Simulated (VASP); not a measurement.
# A VASP study of KScSe2 (PBE): structure first, properties next, part 3 of 5

What structure does KScSe2 take at this level, and what are its properties? The cell is invented: it takes the structure of a Materials Project entry for ScAgSe2 (space group 164 there), with some of its atoms replaced by other elements, volume scaled by an estimate. It may not be a known or stable phase.

VASP 6.6.1, plane waves and PAW; the level of theory is named at each step.

So far, gap on the k-mesh (eV): step 2 (rough relaxation of the start cell) 1.45; step 3 (relaxing cell and atoms (PBE)) 1.41; step 4 (single point with fields (PBE)) 1.41. The relaxed cell has a = 3.994, c = 7.783 Å (conventional setting).

## 5. Bands along the symmetry lines (PBE)

Level of this step: PBE; plane waves and PAW (Se, Sc_sv, K_sv); invented cell (VASP).

Levels along the symmetry lines show where the bands peak and cross; KPOINTS_OPT computes them in the converged potential.

Contents of INCAR:

```
SYSTEM = KScSe2
PREC = Accurate
ENCUT = 400
EDIFF = 1E-06
NELM = 100
ISMEAR = -1
SIGMA = 0.05
LREAL = .FALSE.
ALGO = Normal
GGA = PE
NBANDS = 30
LORBIT = 11
LWAVE = .FALSE.
LCHARG = .FALSE.
KPAR = 2
```

Contents of POSCAR:

```
KScSe2
1.0
    3.9936107685      0.0000000000      0.0000000000
   -1.9968053843      3.4585680172      0.0000000000
    0.0000000000      0.0000000000      7.7827775027
Se Sc K
2 1 1
Direct
    0.3333333300      0.6666666700      0.1935507779
    0.6666666700      0.3333333300      0.8064492221
    0.0000000000      0.0000000000      0.0000000000
    0.0000000000      0.0000000000      0.5000000000
```

Contents of KPOINTS:

```
Automatic mesh
0
Gamma
8 8 4
0 0 0
```

Contents of KPOINTS_OPT:

```
Line mode
16
Line-mode
Reciprocal
  0.00000000   0.00000000   0.00000000 GAMMA
  0.50000000   0.00000000   0.00000000 M

  0.50000000   0.00000000   0.00000000 M
  0.33333333   0.33333333   0.00000000 K

  0.33333333   0.33333333   0.00000000 K
  0.00000000   0.00000000   0.00000000 GAMMA

  0.00000000   0.00000000   0.00000000 GAMMA
  0.00000000   0.00000000   0.50000000 A

  0.00000000   0.00000000   0.50000000 A
  0.50000000   0.00000000   0.50000000 L

  0.50000000   0.00000000   0.50000000 L
  0.33333333   0.33333333   0.50000000 H

  0.33333333   0.33333333   0.50000000 H
  0.00000000   0.00000000   0.50000000 A

  0.50000000   0.00000000   0.50000000 L
  0.50000000   0.00000000   0.00000000 M

  0.33333333   0.33333333   0.00000000 K
  0.33333333   0.33333333   0.50000000 H
```

The projector-augmented-wave data sets are Se, Sc_sv and K_sv (PBE family, release 64).

Command:

```bash
$ mpirun -np 2 vasp_std
```

Output:

```text
[... set-up lines as in an earlier step ...]
 entering main loop
       N       E                     dE             d eps       ncg     rms          rms(c)
DAV:   1     0.243493347804E+03    0.24349E+03   -0.11190E+04  2116   0.802E+02
DAV:   2    -0.233952856040E+01   -0.24583E+03   -0.22906E+03  2128   0.280E+02
DAV:   3    -0.223959804285E+02   -0.20056E+02   -0.19617E+02  3424   0.730E+01
DAV:   4    -0.232555631627E+02   -0.85958E+00   -0.85354E+00  3152   0.133E+01
DAV:   5    -0.233060039600E+02   -0.50441E-01   -0.50420E-01  2994   0.235E+00    0.874E+00
DAV:   6    -0.207570484075E+02    0.25490E+01   -0.28314E+00  3004   0.168E+01    0.381E+00
DAV:   7    -0.207011314244E+02    0.55917E-01   -0.41482E-01  2844   0.303E+00    0.258E+00
DAV:   8    -0.206964960241E+02    0.46354E-02   -0.89717E-02  3074   0.236E+00    0.605E-01
DAV:   9    -0.206890999020E+02    0.73961E-02   -0.39464E-02  2986   0.208E+00    0.340E-01
DAV:  10    -0.206885389030E+02    0.56100E-03   -0.76009E-03  3012   0.115E+00    0.190E-01
DAV:  11    -0.206880378210E+02    0.50108E-03   -0.22503E-03  2976   0.554E-01    0.741E-02
DAV:  12    -0.206880390547E+02   -0.12338E-05   -0.26932E-04  3078   0.135E-01    0.293E-02
DAV:  13    -0.206881036284E+02   -0.64574E-04   -0.99349E-05  2334   0.547E-02    0.183E-02
DAV:  14    -0.206880958861E+02    0.77423E-05   -0.10748E-05  3092   0.396E-02    0.356E-03
DAV:  15    -0.206880966161E+02   -0.73000E-06   -0.19344E-06  2108   0.578E-03
   1 F= -.20688097E+02 E0= -.20688097E+02  d E =-.577183E-07
 Start KPOINTS_OPT (optional k-point list driver)
k-point batch [1-35\144]
       N       E                     dE             ncg
DAV:   1    -0.533154247319E+04   -0.28959E+05     2116
DAV:   2    -0.137606289471E+05   -0.84291E+04     2100
DAV:   3    -0.144005128862E+05   -0.63988E+03     3360
DAV:   4    -0.144299318760E+05   -0.29419E+02     2968
DAV:   5    -0.144315822256E+05   -0.16503E+01     3260
DAV:   6    -0.144316115520E+05   -0.29326E-01     3100
DAV:   7    -0.144316130246E+05   -0.14726E-02     3076
DAV:   8    -0.144316130354E+05   -0.10852E-04     2770
DAV:   9    -0.144316130357E+05   -0.25112E-06     1730
[...]
k-point batch [141-144\144]
       N       E                     dE             ncg
DAV:   1     0.251782275223E+05   -0.43278E+04      248
DAV:   2     0.242515390371E+05   -0.92669E+03      246
DAV:   3     0.241791631393E+05   -0.72376E+02      394
DAV:   4     0.241763122401E+05   -0.28509E+01      368
DAV:   5     0.241761600315E+05   -0.15221E+00      328
DAV:   6     0.241761552782E+05   -0.47533E-02      378
DAV:   7     0.241761551625E+05   -0.11568E-03      334
DAV:   8     0.241761551618E+05   -0.67769E-06      314
```

Run time: 3.5 min. Hardware: 2 MPI ranks of AMD EPYC 7R43, shared host; peak memory 0.5 GiB.

OUTCAR, selected parts (step 5):

```text
   k-points           NKPTS =     35   k-points in BZ     NKDIM =     35   number of bands    NBANDS=     30

   NELECT =      32.0000    total number of electrons

 E-fermi :   2.8036

 k-point     1 :       0.0000    0.0000    0.0000
  band No.  band energies     occupation
    ...
     12       0.4544      2.00000
     13       0.4544      2.00000
     14       1.4869      2.00000
     15       2.1204      2.00000
     16       2.1204      2.00000
     17       3.9093      0.00000
     18       4.0477      0.00000
     19       4.0477      0.00000
     20       5.1258      0.00000
     21       5.9079      0.00000
    ...

  Total        0.0101257      0.0101257      0.0260518     -0.0000000      0.0000000      0.0000000
  in kB        0.1509174      0.1509173      0.3882865     -0.0000000      0.0000000      0.0000000
  external PRESSURE =       0.2300404 kB  Pullay stress =       0.0000000 kB

 POSITION                                       TOTAL-FORCE (eV/Angst)
 -----------------------------------------------------------------------------------
     -0.00000      2.30571      1.50636         0.000000     -0.000000      0.002908
      1.99681      1.15286      6.27641        -0.000000      0.000000     -0.002908
      0.00000      0.00000      0.00000         0.000000      0.000000     -0.000000
      0.00000      0.00000      3.89139         0.000000      0.000000     -0.000000
 -----------------------------------------------------------------------------------
    total drift:                                0.000000      0.000000      0.000000

  FREE ENERGIE OF THE ION-ELECTRON SYSTEM (eV)
  ---------------------------------------------------
  free  energy   TOTEN  =       -20.6880966161 eV

  energy  without entropy=      -20.6880965584  energy(sigma->0) =      -20.68809659

[... 8 parts as in an earlier step ...]

[... 8 further parts left out ...]
```

Spin-orbit coupling is off here; it would split degenerate levels, and it lifts a valence top of Se p states by about 0.1 eV.

Numbers from this step:

- bands: 30
- pressure: 0.02300 GPa
- least gap on mesh and path: 1.406 eV
- least direct gap on mesh and path: 1.789 eV

The electronic bands at the labelled points (eV, zero at the valence-band top; v1 is the highest filled band, c1 the lowest empty one):

```tsv
point	v4	v3	v2	v1	c1	c2	c3	c4
Γ	-1.67	-0.63	0.00	0.00	1.79	1.93	1.93	3.01
0.47 of the way	-1.89	-1.61	-0.68	-0.66	1.71	2.37	2.49	3.30
M	-1.90	-1.60	-1.50	-1.12	1.41	2.69	2.78	3.50
0.53 of the way	-2.16	-1.71	-1.59	-1.52	1.90	2.68	2.68	3.45
K	-2.87	-1.68	-1.63	-1.63	2.16	2.64	2.64	3.41
0.53 of the way	-2.12	-1.69	-1.00	-0.76	1.94	2.32	2.62	3.24
Γ	-1.67	-0.63	0.00	0.00	1.79	1.93	1.93	3.01
0.47 of the way	-1.65	-1.06	-0.04	-0.04	1.93	1.93	2.03	3.36
A	-1.63	-1.57	-0.09	-0.09	1.94	1.94	2.23	3.92
0.53 of the way	-1.86	-1.57	-0.88	-0.81	1.66	2.53	2.63	3.02
L	-1.66	-1.58	-1.54	-1.19	1.50	2.70	2.78	4.00
0.47 of the way	-1.93	-1.76	-1.57	-1.54	1.87	2.67	2.70	3.44
H	-2.84	-1.94	-1.65	-1.65	2.23	2.61	2.61	3.53
0.47 of the way	-1.95	-1.73	-1.25	-0.87	2.06	2.17	2.80	3.27
A	-1.63	-1.57	-0.09	-0.09	1.94	1.94	2.23	3.92
jump to L	-1.66	-1.58	-1.54	-1.19	1.50	2.70	2.78	4.00
0.53 of the way	-1.79	-1.57	-1.53	-1.15	1.45	2.70	2.78	3.64
M	-1.90	-1.60	-1.50	-1.12	1.41	2.69	2.78	3.50
jump to K	-2.87	-1.68	-1.63	-1.63	2.16	2.64	2.64	3.41
0.53 of the way	-2.85	-1.81	-1.64	-1.64	2.20	2.63	2.63	3.47
H	-2.84	-1.94	-1.65	-1.65	2.23	2.61	2.61	3.53
```

Of the projections kept (Se, Sc, K), the largest for each band there; the rest of the weight can lie on other orbitals:

```tsv
point	v4	v3	v2	v1	c1	c2	c3	c4
Γ	Se 0.62	Se 0.95	Se 0.97	Se 0.97	Sc 0.88	Sc 0.97	Sc 0.97	Sc 0.45
M	Se 0.71	Se 0.65	Se 0.90	Se 0.91	Sc 0.89	Sc 1.00	Sc 0.97	Sc 0.75
K	Se 0.79	Se 0.87	Se 0.75	Se 0.75	Sc 0.96	Sc 0.92	Sc 0.92	Sc 0.87
Γ	Se 0.62	Se 0.95	Se 0.97	Se 0.97	Sc 0.88	Sc 0.97	Sc 0.97	Sc 0.45
A	Se 0.61	Se 0.92	Se 0.96	Se 0.96	Sc 0.97	Sc 0.97	Sc 0.91	K 0.50
L	Se 0.70	Se 0.91	Se 0.65	Se 0.91	Sc 0.90	Sc 1.00	Sc 0.97	Sc 0.79
```

The path finds the gap of the mesh within 0.02 eV, so the mesh comes close to both band edges.

## 6. Total and projected DOS (PBE)

A density of states needs more k-points than a total energy; ISMEAR = -5 takes tetrahedra, and LORBIT projects the states on the PAW spheres. The mesh is finer than in the run before.

Changes to INCAR since step 5:

```diff
@@ -5,3 +5,3 @@
 NELM = 100
-ISMEAR = -1
+ISMEAR = -5
 SIGMA = 0.05
@@ -15 +15,2 @@
 KPAR = 2
+NEDOS = 2001
```

POSCAR is that of step 5.

Contents of KPOINTS:

```
Automatic mesh
0
Gamma
11 11 5
0 0 0
```

Command:

```bash
$ mpirun -np 2 vasp_std
```

Output:

```text
[... set-up lines as in an earlier step ...]
 entering main loop
       N       E                     dE             d eps       ncg     rms          rms(c)
DAV:   1     0.244071257489E+03    0.24407E+03   -0.11138E+04  4096   0.802E+02
DAV:   2    -0.232857282521E+01   -0.24640E+03   -0.22965E+03  4086   0.278E+02
DAV:   3    -0.224052559794E+02   -0.20077E+02   -0.19631E+02  6766   0.731E+01
DAV:   4    -0.232544467575E+02   -0.84919E+00   -0.84371E+00  5986   0.131E+01
DAV:   5    -0.233059709638E+02   -0.51524E-01   -0.51502E-01  6016   0.240E+00    0.874E+00
DAV:   6    -0.207571971436E+02    0.25488E+01   -0.28446E+00  5910   0.168E+01    0.381E+00
DAV:   7    -0.207015977211E+02    0.55599E-01   -0.41326E-01  5458   0.302E+00    0.258E+00
DAV:   8    -0.206969995506E+02    0.45982E-02   -0.90953E-02  5988   0.236E+00    0.605E-01
DAV:   9    -0.206895075038E+02    0.74920E-02   -0.39819E-02  5888   0.207E+00    0.338E-01
DAV:  10    -0.206889932571E+02    0.51425E-03   -0.74836E-03  5918   0.113E+00    0.189E-01
DAV:  11    -0.206885086704E+02    0.48459E-03   -0.22035E-03  5846   0.548E-01    0.742E-02
DAV:  12    -0.206885118249E+02   -0.31545E-05   -0.26514E-04  5850   0.136E-01    0.291E-02
DAV:  13    -0.206885762613E+02   -0.64436E-04   -0.98486E-05  4578   0.520E-02    0.176E-02
DAV:  14    -0.206885692788E+02    0.69825E-05   -0.98301E-06  5992   0.377E-02    0.368E-03
DAV:  15    -0.206885699808E+02   -0.70202E-06   -0.19120E-06  4102   0.582E-03
   1 F= -.20688570E+02 E0= -.20688570E+02  d E =0.000000E+00
```

The job ended after 1.8 min (2 MPI ranks; peak memory 0.52 GiB).

OUTCAR, selected parts (step 6):

```text
   k-points           NKPTS =     68   k-points in BZ     NKDIM =     68   number of bands    NBANDS=     30

   NELECT =      32.0000    total number of electrons

 E-fermi :   2.1522

 k-point     1 :       0.0000    0.0000    0.0000
  band No.  band energies     occupation
    ...
     12       0.4543      2.00000
     13       0.4543      2.00000
     14       1.4867      2.00000
     15       2.1201      2.00000
     16       2.1201      2.00000
     17       3.9096      0.00000
     18       4.0480      0.00000
     19       4.0480      0.00000
     20       5.1258      0.00000
     21       5.9082      0.00000
    ...

  Total        0.0071773      0.0071773      0.0282912     -0.0000000     -0.0000000     -0.0000000
  in kB        0.1069725      0.1069725      0.4216634     -0.0000000     -0.0000000     -0.0000000
  external PRESSURE =       0.2118695 kB  Pullay stress =       0.0000000 kB

 POSITION                                       TOTAL-FORCE (eV/Angst)
 -----------------------------------------------------------------------------------
     -0.00000      2.30571      1.50636         0.000000     -0.000000      0.003197
      1.99681      1.15286      6.27641        -0.000000      0.000000     -0.003197
      0.00000      0.00000      0.00000         0.000000      0.000000      0.000000
      0.00000      0.00000      3.89139         0.000000      0.000000      0.000000
 -----------------------------------------------------------------------------------
    total drift:                                0.000000      0.000000      0.000000

  FREE ENERGIE OF THE ION-ELECTRON SYSTEM (eV)
  ---------------------------------------------------
  free  energy   TOTEN  =       -20.6885699808 eV

  energy  without entropy=      -20.6885699808  energy(sigma->0) =      -20.68856998

[... 7 parts as in an earlier step ...]

[... 9 further parts left out ...]
```

Numbers from this step:

- irreducible k-points: 68
- Fermi energy: 2.152 eV
- pressure: 0.02119 GPa
- conduction bottom at k: 0.4545, 0, 0
- gap on the k-mesh: 1.420 eV
- least direct gap on the k-mesh: 1.790 eV

The density of states has structure finer than the step of the table below, so its rows give means over 0.5 eV, whole bins alone (the curve runs from -12 to 5.06 eV). Peaks (eV: height): total -11.47: 25.8, -1.65: 16.9, 2.73: 14.5, 3.81: 7.87; Sc d 1.91: 3.37, 2.73: 11.7, 3.35: 3.66, 3.81: 4.91; Se p -2.89: 2.58, -1.65: 6.95, -0.86: 2.30; K d -1.65: 0.0396, 3.38: 0.133, 3.81: 0.145, 4.76: 0.314; Se s -11.47: 18.2.

States under -12.0 eV and over 5.1 eV are left out; flat bands give spikes narrower than the energy grid, so sums over such rows miss the true count of states. Table of density of states by energy, zero at the valence-band top; means over each step; values in states/eV/cell:

```tsv
energy (eV)	total	Sc d	Se p	K d	Se s
-11.5	5.41	0.0434	0.00391	0.00108	3.79
-11.0	0	0	0	0	0
-10.5	0	0	0	0	0
-10.0	0	0	0	0	0
-9.5	0	0	0	0	0
-9.0	0	0	0	0	0
-8.5	0	0	0	0	0
-8.0	0	0	0	0	0
-7.5	0	0	0	0	0
-7.0	0	0	0	0	0
-6.5	0	0	0	0	0
-6.0	0	0	0	0	0
-5.5	0	0	0	0	0
-5.0	0	0	0	0	0
-4.5	0	0	0	0	0
-4.0	0	0	0	0	0
-3.5	1.77	0.0663	0.591	0.00302	0.0146
-3.0	4.59	0.169	1.63	0.00777	0.0491
-2.5	1.48	0.124	0.549	0.00181	0.00488
-2.0	4.22	0.439	1.68	0.0108	0.00788
-1.5	6.49	0.759	2.77	0.0215	0.0103
-1.0	3.67	0.169	1.72	0.0169	0.00680
-0.5	1.29	0.0500	0.653	0.00528	0.00234
0.0	0.166	0.00445	0.0919	4.8e-4	1.3e-4
0.5	0	0	0	0	0
1.0	0	0	0	0	0
1.5	1.24	0.761	0.0445	0.00724	0.00175
2.0	3.56	2.38	0.120	0.0193	0.00403
2.5	5.84	4.37	0.216	0.0186	0.0137
3.0	1.84	1.19	0.0668	0.0160	0.0402
3.5	4.66	2.61	0.303	0.108	0.0947
4.0	2.78	1.56	0.273	0.0725	0.0530
4.5	2.16	0.400	0.159	0.222	0.0502
```

The gap on this mesh is 1.42 eV. In the top eV of the valence band the largest shares in the PAW spheres are Se p 49 %. The rest lies in smaller channels or between the spheres.

(Part 3 of 5 ends here.)

[Lines on the potential files, build, host, timing and source positions are cut from VASP's logs without a mark.]

[Logs are printed without paths, hosts, clocks, repeated set-up lines and the standing remarks that a program may print on its own settings, such as how far it seeks lower states.]

[Hosts, paths, dates, database ids (printed as entryN), source tags and the programs' standing remarks are cut or masked in the printed files.]

[A measured line is paired with the nearest computed mode of its activity, which favours agreement.]

[In band tables of VASP the shares of atoms and orbitals are scaled to a sum of 1 inside the atoms' spheres.]
